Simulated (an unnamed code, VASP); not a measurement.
# GaN in two plane-wave programs, part 2 of 2

One calculation is typed for both programs; each brings its own data sets. How far apart do they land? The cell is taken from a series of runs on this material, whose earlier steps may have relaxed, scaled, displaced or heated it; both programs get it as it stands.

VASP 6.6.1 and the unnamed code.

So far: Set-up; VASP: zone-centre phonons, PBE.

## (3) the unnamed code: zone-centre phonons, PBE

Level of this step: the unnamed code beside VASP: Kohn-Sham DFT, plane waves, PBE (unnamed code).

The unnamed code runs on its PAW soft_1 files.

The same cell, functional and mesh now go to the unnamed code, which takes its cutoff from its data sets.

File input.yaml:

```yaml
crystal:
  lattice:
    - [0.0, 2.3426465333, 2.2012128536]
    - [2.3426465333, 0.0, 2.2012128536]
    - [2.3426465333, 2.3426465333, 0.0]
  atoms:
    - { symbol: "N", position: [0.25, 0.25, 0.25] }
    - { symbol: Ga, position: [0.0, 0.0, 0.0] }
kpoints:
  mp_grid: { grid: [16, 16, 16] }
hamiltonian:
  xc: pbe
  pseudopotentials: { kind: paw, paw: { folder: soft_1 } }
scf:
  occupations: { method: fixed }
output:
  eigenvalues: true
phonons:
  method: dfpt
  dielectric: true
  rigid_motions: translations
```

Run with:

```
$ dft run input.yaml --threads 4 --pin off --max-ram 10240MiB --backend cpu --events-out ev --progress --plain --runs-dir out
```

Numbers of over 12 decimals in the logs are rounded to 6 here.

The log of the run:

```text
Engine: dft, aarch64-unknown-linux-gnu
Pseudopotentials: kind: paw
Pseudopotential: N, paw, valence charge 5, recommended cutoff 420 eV (normal), soft_1/N.paw
Pseudopotential: Ga, paw, valence charge 13, recommended cutoff 420 eV (normal), soft_1/Ga.paw
Functional definition: PBE
  parameter kappa = 0.804
  parameter beta = 0.066725
  exchange = pbe_x(kappa = kappa, mu = beta*pi^2/3)
  correlation = pbe_c(beta = beta)
Crystal: 2 atoms, lattice volume = 24.160 Å³
Basis set: ecut = 420 eV, 499 PW (Γ), exchange–correlation on 48×48×48 points (8 copies of the dense FFT grid, shifted against one another)
Bands: 13, of which v1, the nominal top of the filled ones, is band 9 counted from 1 (8 counted from 0)
Symmetry: 8 space group operations
k-points: 2052 of 4096 (irreducible under 1 space group operation, time reversal used)
Non-local potential: N, projectors of the file, l = 0: 2, l = 1: 2, l = 2: 1
Non-local potential: Ga, projectors of the file, l = 0: 2, l = 1: 2, l = 2: 3, l = 3: 1
PAW form: soft (Blöchl's): semilocal exchange-correlation on the pseudo side does not see the compensation charge
PAW one-centre angular grid: N, 110 points (default); XC on 64 Gauss nodes
PAW one-centre angular grid: Ga, 590 points (default); XC on 64 Gauss nodes
Initial density: superposition of atomic densities (chi_scale 0.1, normalization cell, long waves kept (reshape's long-wave potential 0.00 eV rms))
Initial wavefunctions: pseudopotential atomic-orbital guess
Functional: x = pbe(κ = 0.804, μ = 0.219515), c = pbe(β = 0.066725)
SCF iter   1: F=—  HF=-4168.488399 eV  |F-HF|=—  |Δ(HF+E_count)|=         —  Δρ=1.05e-1  dr2=2.29e0  ethr=3.10e-3  ⟨swp⟩=4.0  Hψ=118026  notcnv=0  defer=3657
preconditioner: auto → none  [insulator: Δε(μ)=2.000 eV  Ē_g=18.697 eV  n_scr=8 (ndim 8)  ℏωp=32.1 eV  f_vac=0.000  ε∞_Penn≈3.9]
SCF iter   2: F=—  HF=-4168.017655 eV  |F-HF|=—  |Δ(HF+E_count)|=   4.71e-1  Δρ=6.00e-2  dr2=5.54e-1  ethr=3.10e-3  ⟨swp⟩=2.1  Hψ=64335  notcnv=0  defer=972
SCF iter   3: F=—  HF=-4167.889823 eV  |F-HF|=—  |Δ(HF+E_count)|=   1.28e-1  Δρ=2.00e-2  dr2=4.98e-2  ethr=3.08e-3  ⟨swp⟩=2.0  Hψ=36997  notcnv=0  defer=4096
SCF iter   4: F=—  HF=-4167.884750 eV  |F-HF|=—  |Δ(HF+E_count)|=   5.07e-3  Δρ=7.53e-3  dr2=6.13e-3  ethr=2.77e-4  ⟨swp⟩=2.6  Hψ=53606  notcnv=0  defer=4104
SCF iter   5: F=—  HF=-4167.882382 eV  |F-HF|=—  |Δ(HF+E_count)|=   2.37e-3  Δρ=7.90e-4  dr2=7.28e-5  ethr=3.40e-5  ⟨swp⟩=2.0  Hψ=48749  notcnv=0  defer=4104
SCF iter   6: F=—  HF=-4167.882429 eV  |F-HF|=—  |Δ(HF+E_count)|=   4.68e-5  Δρ=2.17e-4  dr2=6.62e-6  ethr=4.04e-7  ⟨swp⟩=2.0  Hψ=48113  notcnv=0  defer=4085
SCF iter   7: F=—  HF=-4167.882428 eV  |F-HF|=—  |Δ(HF+E_count)|=   7.04e-7  Δρ=1.34e-5  dr2=1.99e-8  ethr=3.68e-8  ⟨swp⟩=2.0  Hψ=31712  notcnv=0  defer=8
SCF iter   8: F=—  HF=-4167.882428 eV  |F-HF|=—  |Δ(HF+E_count)|=   6.17e-8  Δρ=1.04e-6  dr2=2.73e-10  ethr=1.10e-10  ⟨swp⟩=2.0  Hψ=45129  notcnv=0
SCF iter   9: F=-4167.882428 eV  HF=-4167.882428 eV  |F-HF|=1.82e-12  |Δ(HF+E_count)|=  4.18e-11  Δρ=5.40e-8  dr2=5.82e-13  ethr=1.00e-12  ⟨swp⟩=5.4  Hψ=112778  notcnv=0
SCF 1 converged in 9 iterations: F = -4167.882428 eV  dr2 = 5.82e-13
  greatest PAW one-centre occupation: 0.995 electrons in one spin orbital (limit 2), on the Ga atom at site 1 (counted from 0), in its partial waves of l = 2
NSCF: frozen V_eff on 3 k-points
DFPT response loops at Γ: preconditioner auto → none (the input reference at scf.mixing.eps_inf says where Resta's filter doesn't serve); β = 0.50; Broyden in place of MSR1
── the response to a field inside a basis, on 16×16×16 k-points: an SCF that follows is theirs, and a resumed run solves both again ──
Bands: 10, of which v1, the nominal top of the filled ones, is band 9 counted from 1 (8 counted from 0)
k-points: 1088 of 4096 (irreducible under 2 space group operations, time reversal used)
Initial density: handed on by an earlier stage of this run
Initial wavefunctions: pseudopotential atomic-orbital guess (no wavefunctions were taken with the density)
Eigensolver: Dense (1088 Hₖ)
SCF iter   1: F=—  HF=-4167.883699 eV  |F-HF|=—  |Δ(HF+E_count)|=         —  Δρ=4.08e-4  dr2=1.15e-5  ethr=1.00e-1
preconditioner: auto → none  [insulator: Δε(μ)=1.393 eV  Ē_g=14.906 eV  n_scr=8 (ndim 8)  ℏωp=32.1 eV  f_vac=0.002  ε∞_Penn≈5.6]
SCF iter   2: F=—  HF=-4167.883700 eV  |F-HF|=—  |Δ(HF+E_count)|=   1.80e-6  Δρ=2.72e-4  dr2=6.55e-6  ethr=6.37e-8
SCF iter   3: F=—  HF=-4167.883703 eV  |F-HF|=—  |Δ(HF+E_count)|=   3.04e-6  Δρ=9.39e-5  dr2=2.21e-6  ethr=3.64e-8
SCF iter   4: F=-4167.883702 eV  HF=-4167.883702 eV  |F-HF|=4.81e-8  |Δ(HF+E_count)|=   1.38e-6  Δρ=2.02e-5  dr2=7.51e-8  ethr=1.23e-8
SCF 1 converged in 4 iterations: F = -4167.883702 eV  dr2 = 7.51e-8
DFPT response loops at Γ: mixed as the last ones told, above
WARN: field response: ε∞ stands inside a basis, on 16×16×16 points; the force constants stand on the 16×16×16 k-mesh, whose period is 13.74 times the interband length at k = (0.0000, 0.0000, 0.0000), direct gap 1.194 eV, under 14: take them and everything formed from them as unconverged, and compare with a denser kpoints.mp_grid
SCF converged after 9 iterations
Free energy (F): -4167.882428 eV
Harris-Foulkes:  -4167.882428 eV  (|F-HF|=1.82e-12)
Internal energy: -4167.882428 eV  (E = F + TS)
E sigma→0 (E₀):  -4167.882428 eV
Fermi energy:    9.006783 eV
--- Per-component energies (eV) ---
  E_band       = -18.692321
  E_kinetic    = 238.596373
  E_local      = -1455.294124  (includes V_loc(G=0)·N_el)
  E_nonlocal   = -54.919551
  E_hartree    = 909.240990
  E_xc         = -121.576847
  E_vxc        = -129.942985  (∫ρ·V_xc dr)
  E_paw        = -2124.241929  (= ΣΔE_a)
  E_vpaw       = -435.614683  (= ΣTr[D̂ρ^β])
  E_aug_tail   = 0.000687  (compensation charges beyond the density's cutoff)
  E_ewald      = -1559.688027
  E_smearing   = -0.000000  (= −TS)
  E_closure    = 0.000000  (closes the sum)
  Σ components = -4167.882428   (vs F -4167.882428, Δ=0.00e0)
--- Band table (eV; the first three rows and the last of 2052) ---
  k-point 0: bands = [... 5 lower, -4.3489, 8.7563, 8.7563, 9.0068, 10.2009, 18.7261, 18.9031, 18.9031]
  k-point 1: bands = [... 5 lower, -4.3489, 8.2714, 8.7112, 8.9028, 10.6711, 18.5501, 18.9277, 18.9504]
  k-point 2: bands = [... 5 lower, -4.3480, 7.2930, 8.5857, 8.7959, 11.4047, 18.0522, 19.0522, 19.1224]
  k-point 2051: bands = [... 5 lower, -3.0730, 2.1625, 7.7308, 8.1480, 13.0311, 17.3036, 18.5070, 19.4624]
--- Phonons (Γ-DFPT): 4 representative perturbations + reference, on 2052 of 4096 k-points (Σ response iterations 12) ---
  k mesh reduced under 1 symmetry operation, with k and −k counted as one. Each operation leaves every solved perturbation unchanged. A smaller set is not considered because the run solves the response to a homogeneous field
  ASR residual: 3.302e-5 → 0.000e0 eV/Å²; symmetrization residual: 7.960e-6 eV/Å²
  ASR residual per site (eV/Å²): 3.95e-6 3.30e-5
  Γ frequencies (cm⁻¹): 0.00 0.00 0.00 484.79 497.27 497.27
  ε∞ (high-frequency dielectric tensor):
        6.421256     0.000000    -0.000000
        0.000000     6.421256     0.000000
       -0.000000     0.000000     6.372071
  ε⁰ (static dielectric tensor: ions relaxed, cell fixed):
       11.762654    -0.000000     0.000000
       -0.000000    11.762654     0.000000
        0.000000     0.000000    11.484775
  ε⁰ − ε∞ (ionic part):
        5.341398    -0.000000     0.000000
       -0.000000     5.341398     0.000000
        0.000000     0.000000     5.112704
  softest optical mode at Γ: 484.79 cm⁻¹; the repairs (sum rule, projections) moved no ω² at Γ by more than (1.03 cm⁻¹)²
  Born effective charges Z* (e; rows j = field, columns β = displacement):
    site 0:
        -2.75029    0.00000    0.00000
         0.00000   -2.75029   -0.00000
        -0.00000   -0.00000   -2.62324
    site 1:
         2.75029   -0.00000    0.00000
         0.00000    2.75029    0.00000
         0.00000    0.00000    2.62324
  Z* charge neutrality: 2.307e-4 e pre-enforcement
  solved inside a basis spanned on kpoints, on 16×16×16 k-points, its susceptibility summed on 20×20×20: ε∞ is read to err by 1.9e-2, Z* by 1.4e-2 e (field_mesh: kpoints solves on kpoints); Z* is corrected for what the basis lacks
  optical modes at Γ without the LO–TO term, one row a degenerate level:
      ω (cm⁻¹)  modes    IR ((D/Å)²/amu)
        484.79      1            13.6112
        497.27      2            29.9232
  optical modes at Γ + LO–TO along q̂ = [1.0000, 0.0000, 0.0000]:
      ω (cm⁻¹)  modes    IR ((D/Å)²/amu)
        484.79      1            13.6112
        497.27      1            14.9616
        673.02      1            14.9616
  optical modes at Γ + LO–TO along q̂ = [0.0000, 1.0000, 0.0000]:
      ω (cm⁻¹)  modes    IR ((D/Å)²/amu)
        484.79      1            13.6112
        497.27      1            14.9616
        673.02      1            14.9616
  optical modes at Γ + LO–TO along q̂ = [0.0000, 0.0000, 1.0000]:
      ω (cm⁻¹)  modes    IR ((D/Å)²/amu)
        497.27      2            29.9232
        650.84      1            13.6112
```

Wall time 2.2 min (4 threads of Arm Neoverse V2, shared host); peak memory 2.7 GiB.

## (4) Differences

Known differences besides the potentials themselves: fixed occupations in the unnamed code, narrow Gaussian smearing in VASP; VASP's response is taken on the typed mesh, the unnamed code refines its own for the field response alone; the cutoff is 420 eV in the unnamed code and 600 eV in VASP; VASP's log repeats an internal error in its field response. Total energies have different zeros and are not compared.

Compared:

```tsv
quantity	unnamed code	VASP	difference
ε∞ xx	6.42	6.39	+0.53 %
ε∞ yy	6.42	6.39	+0.53 %
ε∞ zz	6.37	6.36	+0.14 %
Born charge of N1 (mean of the diagonal) (e)	-2.71	-2.70	0.00
Born charge of Ga2 (mean of the diagonal) (e)	2.71	2.70	0.00
optical mode 1 (cm⁻¹)	484.8	482.3	+0.52 %
optical mode 2 to 3 (cm⁻¹)	497.3	494.4	+0.58 %
```

Modes are paired by rising frequency, not by their patterns, so a pair may set unlike modes beside each other; they are those without the splitting of longitudinal modes.

## (5) Results

```
r.m.s. difference of the optical zone-centre modes, each program's sorted by frequency (zone-centre phonons, PBE) : 2.8 cm⁻¹
difference in optical mode 2 to 3 (zone-centre phonons, PBE)                                                      : +0.6 %
```

The r.m.s. difference of the optical zone-centre modes, each program's sorted by frequency is 2.8 cm⁻¹ (zone-centre phonons, PBE). Among the rows given in per cent, the largest difference of the zone-centre phonons, PBE pair is in optical mode 2 to 3, +0.6 %. Such differences can come from data sets, numerical settings and the points named under the comparisons, not from the functional's error against experiment.

[Lines on the potential files, build, host, timing and source positions are cut from VASP's logs without a mark.]

[Logs are printed without paths, hosts, clocks, repeated set-up lines and the standing remarks that a program may print on its own settings, such as how far it seeks lower states.]

[Hosts, paths, dates, database ids (printed as entryN), source tags and the programs' standing remarks are cut or masked in the printed files.]

[VASP runs that did not converge can be left out without a line of their own.]
